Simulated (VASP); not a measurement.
# Li5Sn2 (R-3m) in VASP: single point with PBE

Aim: the single point of Li5Sn2 with PBE.

Program: VASP 6.6.1. These are calculated values, not measurements. Logs are shortened: lines on timing, memory, paths and dates and some standing lists are left out, and cuts for length are marked.

### Step 1. The crystal as given

It takes space group R-3m (No. 166, trigonal). The conventional cell has a = 4.707 Å, b = 4.707 Å, c = 19.648 Å, α = 90.00°, β = 90.00°, γ = 120.00°. Li (site symmetry -3m) is surrounded by 8 Li at 2.85 to 2.87 Å and 6 Sn at 3.28 Å. Around Li (site symmetry 3m) lie 5 Li at 2.76 to 2.85 Å and 3 Sn at 2.90 Å. Li (site symmetry 3m) is surrounded by 4 Li at 2.76 to 2.87 Å and 4 Sn at 2.77 to 2.86 Å. Sn (site symmetry 3m) has 7 Li at 2.77 to 2.90 Å and 1 Sn at 2.88 Å as nearest neighbours.

The cell comes from a database or a generator and needn't be the stable form of this composition.

### Step 2. Single point, PBE

The input, INCAR:

```
PREC = Accurate
ENCUT = 520
EDIFF = 1E-6
ISMEAR = 0
SIGMA = 0.1
LREAL = F
LASPH = T
NELM = 100
ALGO = Fast
ISIF = 2
LWAVE = F
LCHARG = F
GGA = PE
NBANDS = 30
```

The input, KPOINTS:

```
regular mesh
0
Gamma
  6 6 6
```

The input, POSCAR:

```
Li5Sn2
1.0
    2.3535535300      1.3588247300      6.5492897000
   -2.3535535300      1.3588247300      6.5492897000
    0.0000000000     -2.7176494600      6.5492897000
Li Sn
5 2
Direct
    0.5000000000      0.5000000000      0.5000000000
    0.3547551600      0.3547551600      0.3547551600
    0.6452448400      0.6452448400      0.6452448400
    0.2142424900      0.2142424900      0.2142424900
    0.7857574800      0.7857574800      0.7857574800
    0.0733881700      0.0733881700      0.0733881700
    0.9266118400      0.9266118400      0.9266118400
```

Potentials or basis: VASP PAW PBE potentials, release 64 (Li_sv, Sn_d).

Launch:

```bash
cat potpaw_PBE.64/Li_sv/POTCAR potpaw_PBE.64/Sn_d/POTCAR > POTCAR
mpirun -np 1 vasp_std > vasp.out
```

OUTCAR:

```text
PREC = Accurate
   ENCUT = 520
   EDIFF = 1E-6
   ISMEAR = 0
   LREAL = F
   LASPH = T
   NELM = 100
   ISIF = 2
   GGA = PE

 ion  position               nearest neighbor table
   1  0.500  0.500  0.500-
   2  0.355  0.355  0.355-   6 2.90   6 2.90   6 2.90
   3  0.645  0.645  0.645-   7 2.90   7 2.90   7 2.90
   4  0.214  0.214  0.214-   6 2.77   7 2.86   7 2.86   7 2.86
   5  0.786  0.786  0.786-   7 2.77   6 2.86   6 2.86   6 2.86
   6  0.073  0.073  0.073-   4 2.77   5 2.86   5 2.86   5 2.86   7 2.88   2 2.90   2 2.90   2 2.90

   7  0.927  0.927  0.927-   5 2.77   4 2.86   4 2.86   4 2.86   6 2.88   3 2.90   3 2.90   3 2.90

  LATTYP: Found a trigonal (rhomboedric) cell.
 ALAT       =     7.0907555620
 COS(alpha) =     0.7796601101

  Lattice vectors:

 A1 = (   2.3535535300,   1.3588247300,   6.5492897000)
 A2 = (  -2.3535535300,   1.3588247300,   6.5492897000)
 A3 = (   0.0000000000,  -2.7176494600,   6.5492897000)

Analysis of symmetry for initial positions (statically):
=====================================================================
 Subroutine PRICEL returns:
 Original cell was already a primitive cell.

 Routine SETGRP: Setting up the symmetry group for a
 trigonal (rhombohedral) supercell.

 Subroutine GETGRP returns: Found 12 space group operations
 (whereof 12 operations were pure point group operations)
 out of a pool of 12 trial point group operations.

The static configuration has the point symmetry D_3d.

Analysis of symmetry for dynamics (positions and initial velocities):
=====================================================================
 Subroutine PRICEL returns:
 Original cell was already a primitive cell.

 Routine SETGRP: Setting up the symmetry group for a
 trigonal (rhombohedral) supercell.

 Subroutine GETGRP returns: Found 12 space group operations
 (whereof 12 operations were pure point group operations)
 out of a pool of 12 trial point group operations.

The dynamic configuration has the point symmetry D_3d.

 Subroutine INISYM returns: Found 12 space group operations
 (whereof 12 operations are pure point group operations),
 and found     1 'primitive' translations

----------------------------------------------------------------------------------------

                                     Primitive cell

  volume of cell :     125.6704

  direct lattice vectors                    reciprocal lattice vectors
     2.353553530  1.358824730  6.549289700     0.212444711  0.122655014  0.050896105
    -2.353553530  1.358824730  6.549289700    -0.212444711  0.122655014  0.050896105
     0.000000000 -2.717649460  6.549289700     0.000000000 -0.245310029  0.050896105

  length of vectors
     7.090755562  7.090755562  7.090755542     0.250534272  0.250534272  0.250534276

  position of ions in fractional coordinates (direct lattice)
     0.500000000  0.500000000  0.500000000
     0.354755160  0.354755160  0.354755160
     0.645244840  0.645244840  0.645244840
     0.214242490  0.214242490  0.214242490
     0.785757480  0.785757480  0.785757480
     0.073388170  0.073388170  0.073388170
     0.926611840  0.926611840  0.926611840

  ion indices of the primitive-cell ions
   primitive index   ion index
                 1           1
                 2           2
                 3           3
                 4           4
                 5           5
                 6           6
                 7           7

----------------------------------------------------------------------------------------

 KPOINTS: regular mesh

Automatic generation of k-mesh.
 Grid dimensions read from file:
 generate k-points for:    6    6    6

 Generating k-lattice:

  Cartesian coordinates                     Fractional coordinates (reciprocal lattice)
     0.035407452  0.020442502  0.008482684     0.166666667  0.000000000 -0.000000000
    -0.035407452  0.020442502  0.008482684     0.000000000  0.166666667 -0.000000000
     0.000000000 -0.040885005  0.008482684    -0.000000000 -0.000000000  0.166666667

  Length of vectors
     0.041755712  0.041755712  0.041755713

  Shift w.r.t. Gamma in fractional coordinates (k-lattice)
     0.000000000  0.000000000  0.000000000

 Subroutine IBZKPT returns following result:
 ===========================================

 Found     32 irreducible k-points:

 Following reciprocal coordinates:
            Coordinates               Weight
  0.000000  0.000000  0.000000      1.000000
  0.166667  0.000000  0.000000      6.000000
  0.333333  0.000000 -0.000000      6.000000
  0.500000 -0.000000 -0.000000      3.000000
  0.166667  0.166667  0.000000      6.000000
  0.333333  0.166667  0.000000     12.000000
[... 16 lines left out ...]
  0.500000  0.500000  0.166667      6.000000
 -0.333333  0.500000  0.166667     12.000000
 [... further k-points ...]
   k-points           NKPTS =     32   k-points in BZ     NKDIM =     32   number of bands    NBANDS=     30
   number of dos      NEDOS =    301   number of ions     NIONS =      7
   total plane-waves  NPLWV = 157464
   dimension x,y,z NGX =    54 NGY =   54 NGZ =   54
   dimension x,y,z NGXF=   108 NGYF=  108 NGZF=  108
   ions per type =               5   2
   NGX,Y,Z   is equivalent  to a cutoff of  12.66, 12.66, 12.66 a.u.
   NGXF,Y,Z  is equivalent  to a cutoff of  25.32, 25.32, 25.32 a.u.
 SYSTEM =  unknown system
   PREC   = accura    normal or accurate (medium, high low for compatibility)
   ISTART =      0    job   : 0-new  1-cont  2-samecut
   ICHARG =      2    charge: 1-file 2-atom 10-const
   ISPIN  =      1    spin polarized calculation?
   LNONCOLLINEAR =      F non collinear calculations
   LSORBIT =      F    spin-orbit coupling
   LASPH  =      T    aspherical Exc in radial PAW
   ENCUT  =  520.0 eV  38.22 Ry    6.18 a.u.  13.18 13.18 13.18*2*pi/ulx,y,z
   NELM   =    100;   NELMIN=  2; NELMDL= -5     # of ELM steps
   EDIFF  = 0.1E-05   stopping-criterion for ELM
   LREAL  =      F    real-space projection
   EDIFFG = 0.1E-04   stopping-criterion for IOM
   NSW    =      0    number of steps for IOM
   IBRION =     -1    ionic relax: 0-MD 1-quasi-New 2-CG
   NFREE  =      0    steps in history (QN), initial steepest desc. (CG)
   ISIF   =      2    stress and relaxation
   ISYM   =      2    0-nonsym 1-usesym 2-fastsym
   POTIM  = 0.5000    time-step for ionic-motion
   TEBEG  =    0.0;   TEEND  =   0.0 temperature during run
   PSTRESS=    0.0 pullay stress
   NELECT =      43.0000    total number of electrons
   NUPDOWN=      -1.0000    fix difference up-down
   EMIN   =  10.00;   EMAX   =-10.00  energy-range for DOS
   EFERMI =   0.00;   METHOD = LEGACY
   ISMEAR =     0;   SIGMA  =   0.10  broadening in eV -4-tet -1-fermi 0-gaus
   EFERMI_NEDOS =   21; number of points for ismear=-14 and -15
   IALGO  =     68    algorithm
   IMIX   =      4    mixing-type and parameters
     AMIX     =   0.40;   BMIX     =  1.00
     AMIX_MAG =   1.60;   BMIX_MAG =  1.00
  volume/ion in A,a.u.               =      17.95       121.15
  Fermi-wavevector in a.u.,A,eV,Ry     =   1.145038  2.163809 17.838770  1.311113
  Thomas-Fermi vector in A             =   2.281728
   LORBIT       =      0    0 simple, 1 ext, 2 COOP (PROOUT), +10 PAW based schemes
   GGA     = PE    functional components
   LHFCALC =     F    Hartree Fock is set to
   AEXX    =    0.0000 exact exchange contribution
   IVDW    =     0    specifies the selected vdW correction
   LEPSILON=     F    determine dielectric tensor
   LRPA    =     F    only Hartree local field effects (RPA)
 non-spin polarized calculation
 RMM-DIIS sequential band-by-band and
 Gauss-broadening in eV      SIGMA  =   0.10
  energy-cutoff  :      520.00
  volume of cell :      125.67
 maximum number of plane-waves:      3408
 NGX is ok and might be reduce to    54
   NGX = 27   NGY = 27   NGZ = 27

 number of electron      42.9999999 magnetization

 Free energy of the ion-electron system (eV)
  ---------------------------------------------------
  ext. energy  EPLUGINS =         0.00000000
  ---------------------------------------------------
  free energy    TOTEN  =       -20.04863262 eV

  energy without entropy =      -20.04505837  energy(sigma->0) =      -20.04684550

 E-fermi :   4.5199     XC(G=0):  -8.9332

 val. band max:        4.4607219623   @ k =   0.5000   0.5000   0.3333
 cond. band min:       4.5252748316   @ k =  -0.1667   0.1667   0.1667
 fundamental gap:      0.0645528692
 Fermi energy:         4.5198644777

 k-point     1 :       0.0000    0.0000    0.0000
  band No.  band energies     occupation
      1     -42.3070      2.00000
      2     -42.0205      2.00000
      3     -41.9999      2.00000
      4     -41.8028      2.00000
      5     -41.7991      2.00000
      6     -16.7261      2.00000
[... 22 lines left out ...]
     29       8.8772      0.00000
     30       9.6363      0.00000

 k-point     2 :       0.1667    0.0000    0.0000
  band No.  band energies     occupation
      1     -42.3069      2.00000
      2     -42.0192      2.00000
      3     -42.0011      2.00000
      4     -41.8026      2.00000
      5     -41.7993      2.00000
      6     -16.7254      2.00000
[... 22 lines left out ...]
     29       8.8412      0.00000
     30       9.9796      0.00000

 k-point     3 :       0.3333    0.0000   -0.0000
  band No.  band energies     occupation
      1     -42.3068      2.00000
      2     -42.0161      2.00000
      3     -42.0043      2.00000
      4     -41.8021      2.00000
      5     -41.7999      2.00000
      6     -16.7240      2.00000
[... 22 lines left out ...]
     29      10.2242      0.00000
     30      10.3937      0.00000

 k-point     4 :       0.5000   -0.0000   -0.0000
  band No.  band energies     occupation
      1     -42.3067      2.00000
      2     -42.0136      2.00000
      3     -42.0068      2.00000
      4     -41.8018      2.00000
      5     -41.8003      2.00000
      6     -16.7233      2.00000
[... 22 lines left out ...]
     29      10.7633      0.00000
     30      11.4108      0.00000

 k-point     5 :       0.1667    0.1667    0.0000
  band No.  band energies     occupation
      1     -42.3069      2.00000
      2     -42.0193      2.00000
      3     -42.0011      2.00000
      4     -41.8026      2.00000
      5     -41.7993      2.00000
      6     -16.7252      2.00000
[... 22 lines left out ...]
     29       9.0523      0.00000
     30       9.4756      0.00000
[... 526 lines left out ...]
     29      10.6136      0.00000
     30      11.4761      0.00000

 k-point    22 :      -0.1667    0.3333    0.1667
  band No.  band energies     occupation
      1     -42.3067      2.00000
      2     -42.0136      2.00000
      3     -42.0067      2.00000
      4     -41.8017      2.00000
      5     -41.8004      2.00000
      6     -16.7231      2.00000
[... 22 lines left out ...]
     29      10.0428      0.00000
     30      11.5017      0.00000

 k-point    23 :       0.5000    0.5000    0.1667
  band No.  band energies     occupation
      1     -42.3068      2.00000
      2     -42.0162      2.00000
      3     -42.0042      2.00000
      4     -41.8022      2.00000
      5     -41.7998      2.00000
      6     -16.7229      2.00000
[... 22 lines left out ...]
     29       9.7865      0.00000
     30      10.5921      0.00000

 k-point    24 :      -0.3333    0.5000    0.1667
  band No.  band energies     occupation
      1     -42.3067      2.00000
      2     -42.0136      2.00000
      3     -42.0067      2.00000
      4     -41.8017      2.00000
      5     -41.8003      2.00000
      6     -16.7226      2.00000
[... 22 lines left out ...]
     29      10.5468      0.00000
     30      11.1306      0.00000

 [... further k-points ...]

------------------------ aborting loop because EDIFF is reached ----------------------------------------

  FORCE on cell =-STRESS in cart. coord.  units (eV):
  Direction    XX          YY          ZZ          XY          YZ          ZX
  --------------------------------------------------------------------------------------
  -------------------------------------------------------------------------------------
  Total       -0.0324884     -0.0324884      0.7144909      0.0000000      0.0000000      0.0000000
  in kB       -0.4141955     -0.4141955      9.1090756      0.0000000      0.0000000      0.0000000
  external PRESSURE =       2.7602282 kB  Pullay stress =       0.0000000 kB

 VOLUME and BASIS-vectors are now :
 -----------------------------------------------------------------------------
  energy-cutoff  :      520.00
  volume of cell :      125.67
      direct lattice vectors                 reciprocal lattice vectors
     2.353553530  1.358824730  6.549289700     0.212444711  0.122655014  0.050896105
    -2.353553530  1.358824730  6.549289700    -0.212444711  0.122655014  0.050896105
     0.000000000 -2.717649460  6.549289700     0.000000000 -0.245310029  0.050896105

 POSITION                                       TOTAL-FORCE (eV/Angst)
 -----------------------------------------------------------------------------------
      0.00000      0.00000      9.82393         0.000000      0.000000     -0.000000
      0.00000      0.00000      6.97018         0.000000     -0.000000     -0.017070
      0.00000      0.00000     12.67769         0.000000      0.000000      0.017070
      0.00000      0.00000      4.20941         0.000000      0.000000     -0.008530
      0.00000      0.00000     15.43846         0.000000      0.000000      0.008530
      0.00000      0.00000      1.44192         0.000000     -0.000000      0.126949
      0.00000      0.00000     18.20595         0.000000      0.000000     -0.126949
 -----------------------------------------------------------------------------------
    total drift:                               -0.000000     -0.000000      0.000155

  FREE ENERGIE OF THE ION-ELECTRON SYSTEM (eV)
  ---------------------------------------------------
  free  energy   TOTEN  =       -20.0486326243 eV

  energy  without entropy=      -20.0450583658  energy(sigma->0) =      -20.04684550
```

Run time: 18 min. Hardware: 1 thread of Intel Xeon Platinum 8488C (Sapphire Rapids), shared host; peak memory 0.4 GiB.

What came out:

```
Free energy            : -20.0486 eV
Largest force          : 0.127 eV/Å
Band gap on the k mesh : none (metal or under the smearing width)
```

Forces in eV/Å, atoms in the order of the input:
```
Li   0.000  0.000  0.000
Li   0.000  0.000 -0.017
Li   0.000  0.000  0.017
Li   0.000  0.000 -0.009
Li   0.000  0.000  0.009
Sn   0.000  0.000  0.127
Sn   0.000  0.000 -0.127
```

Caveat: the cutoff is under 1.25 times the usual one of these potentials, so pressure, stress and relaxed cells hold a basis-set (Pulay) error.
